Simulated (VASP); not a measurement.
Runs of VASP 6.6.1 on CeZn2Ni. It takes space group P4/mmm (No. 123, tetragonal). Conventional cell: a = 3.864 Å, b = 3.864 Å, c = 4.919 Å, α = 90.00°, β = 90.00°, γ = 90.00°. Around Ce (site symmetry 4/mmm) lie 4 Ni at 2.73 Å and 8 Zn at 3.13 Å. Around Zn (site symmetry mmm) lie 4 Zn at 2.73 Å and 4 Ce at 3.13 Å and 4 Ni at 3.13 Å. Around Ni (site symmetry 4/mmm) lie 4 Ce at 2.73 Å and 8 Zn at 3.13 Å. The cell comes from a database or a generator and needn't be the stable form of this composition.

| level | U | gap on the mesh (eV) | pressure (GPa) | moment (μB) | relaxed volume (Å³/atom) |
| --- | --- | --- | --- | --- | --- |
| PBEsol+U | Ce f U = 5 eV, Ni d U = 5 eV | none | -0.1 | 0.00 | 17.26 |
| PBEsol+U | Ce f U = 3 eV, Ni d U = 3 eV | none | 0.0 | (a) | 17.34 |
| PBEsol+U | Ce f U = 2 eV, Ni d U = 2 eV | none | 0.0 | 0.00 | 17.38 |
| PBEsol+U | Ce f U = 6 eV, Ni d U = 6 eV | none | 0.0 | 0.00 | 17.19 |
| PBEsol+U | Ce f U = 8 eV, Ni d U = 8 eV | none | 0.0 | 0.00 | 17.08 |
| PBEsol | - | none | 0.0 | 0.00 | (b) |
| PBEsol+U | Ce f U = 4 eV, Ni d U = 4 eV | none | -0.1 | 0.00 | 17.31 |

Alike in all rows: task relaxation of cell and atoms; potentials or basis VASP PAW PBE potentials, release 64 (Ce, Zn, Ni); spin collinear, ferromagnetic start; cell relaxed; k mesh 5 × 5 × 5; cutoff (eV) 600; smearing fermi-dirac 0.05 eV.

Q: Estimate the missing entries.

A: (a) 0.01; (b) 17.45.

Caveats: the magnetic or orbital state may not be the lowest; the PAW data sets were made with another functional, which shifts forces and pressure a little; spin-orbit coupling is left out, which moves the levels of the heavy elements; without U or exact exchange the f levels are misplaced, which can close gaps and shift moments and volumes (some runs).

A k mesh can miss the band edges, and the runs leave out spin-orbit coupling on Ce.

A gap of «none» marks a metal or a gap under the smearing width.

Wall times with 4 atoms in the input: PBEsol cell relaxation, 3.2 min; PBEsol+U cell relaxation (6 runs), 3.1 to 7.6 min each. They ran on one MPI rank of Intel Xeon 6975P-C (Granite Rapids). Launch command: `mpirun -np 1 vasp_std > vasp.out`. Each time covers all that its run computed. The hosts were shared with other jobs, which can slow a run.
